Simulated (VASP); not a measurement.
**Hg8O15 (a cell with a defect): single point with PBE**

Crystal: Hg8O15 (a cell with a defect).

```
Hg O
1.0
     6.10089    0.00000    0.00000
     0.00000    6.03065    0.00000
     0.00000    0.00000    9.63298
Hg O
8 15
Cartesian
  -0.0006 0.0153 -0.0122
  3.0213 -0.1238 2.3831
  3.1037 2.9596 0.2449
  0.1311 3.0525 2.3844
  -0.0372 0.0132 4.8013
  3.0351 0.0161 7.2101
  2.9989 3.0587 4.5499
  -0.0184 3.0341 7.2088
  0.4345 0.4313 1.9970
  2.5807 5.6666 4.4300
  5.7062 3.4254 0.3866
  5.6310 5.6279 2.7970
  3.4671 0.3601 0.3856
  2.7941 3.2468 2.3682
  0.3857 2.6093 4.4253
  0.4192 0.4318 6.7962
  2.6166 5.5171 9.1965
  3.4560 2.6170 7.6846
  5.5523 3.4216 5.2085
  5.6412 5.6249 7.6212
  3.4381 0.5345 5.2101
  2.6527 3.4045 6.7744
  0.5137 2.6179 9.1949
```

```yaml
Program: VASP 6.6.1
Task: single point
Functional: PBE
Potentials_or_basis: VASP PAW PBE potentials, release 64 (Hg, O)
Cutoff: 520 eV
k_mesh: 2 × 2 × 2
Occupations: fermi-dirac, width 0.05 eV
Spin: no spin polarisation
Dipole_correction: no
Further_INCAR_settings: LREAL = Auto; ALGO = Fast; EDIFF = 1e-07; NBANDS = 110
```

```json
{"Pressure": "3.0 GPa", "Largest force": "0.264 eV/Å", "Band gap on the k mesh": "0.09 eV, indirect (least direct gap 0.14 eV)"}
```

Forces on the atoms (eV/Å):
```
Hg   0.004 -0.002 -0.005
Hg  -0.007 -0.123 -0.006
Hg   0.010 -0.007 -0.020
Hg   0.133  0.035 -0.003
Hg  -0.005 -0.001 -0.002
Hg   0.008  0.004 -0.006
Hg   0.032 -0.037  0.015
Hg   0.000  0.011 -0.011
O    0.143  0.134  0.053
O   -0.150 -0.141  0.069
O   -0.152  0.131 -0.046
O   -0.143 -0.135 -0.056
O    0.139  0.139 -0.042
O   -0.191  0.181  0.002
O    0.157 -0.152  0.071
O    0.150  0.147  0.065
O   -0.147 -0.158  0.044
O    0.146 -0.140  0.097
O   -0.159  0.125 -0.056
O   -0.150 -0.147 -0.057
O    0.131  0.153 -0.054
O   -0.112  0.122 -0.089
O    0.163 -0.139  0.038
```

Stress tensor (GPa, compression positive):
```
 2.39 -0.02  0.07
-0.02  2.46  0.03
 0.07  0.03  4.12
```

Levels at points of the mesh, in eV from the valence-band top:
| k point | band 91 | band 92 | band 93 | band 94 | band 95 | band 96 |
| --- | --- | --- | --- | --- | --- | --- |
| (0.00, 0.00, 0.00) | -0.24 | -0.12 | 0.00 | 0.76 | 1.27 | 1.53 |
| (0.50, 0.00, 0.00) | -0.63 | -0.32 | -0.28 | 0.71 | 1.47 | 1.71 |
| (0.00, 0.50, 0.00) | -0.66 | -0.27 | -0.25 | 0.70 | 1.43 | 1.71 |
| (0.50, 0.50, 0.00) | -1.02 | -1.00 | -0.76 | 0.82 | 1.72 | 1.77 |
| (0.00, 0.00, 0.50) | -0.41 | -0.19 | -0.05 | 0.09 | 0.74 | 1.99 |
| (0.50, 0.00, 0.50) | -0.67 | -0.57 | -0.24 | 0.35 | 1.18 | 1.21 |
| (0.00, 0.50, 0.50) | -0.52 | -0.48 | -0.20 | 0.34 | 1.23 | 1.25 |
| (0.50, 0.50, 0.50) | -1.16 | -1.10 | -0.66 | 0.48 | 1.71 | 1.75 |

Wall time 6.3 min on 1 thread of Intel(R) Xeon(R) Platinum 8488C (Sapphire Rapids), with other jobs on the host, peak memory 0.51 GiB.

Caveat: the k mesh is coarse (spacing up to 0.52 Å⁻¹), so the values aren't converged; spin-orbit coupling is left out, which moves the levels of the heavy elements. A hybrid or GW would open this gap; PBE tends to underestimate it.
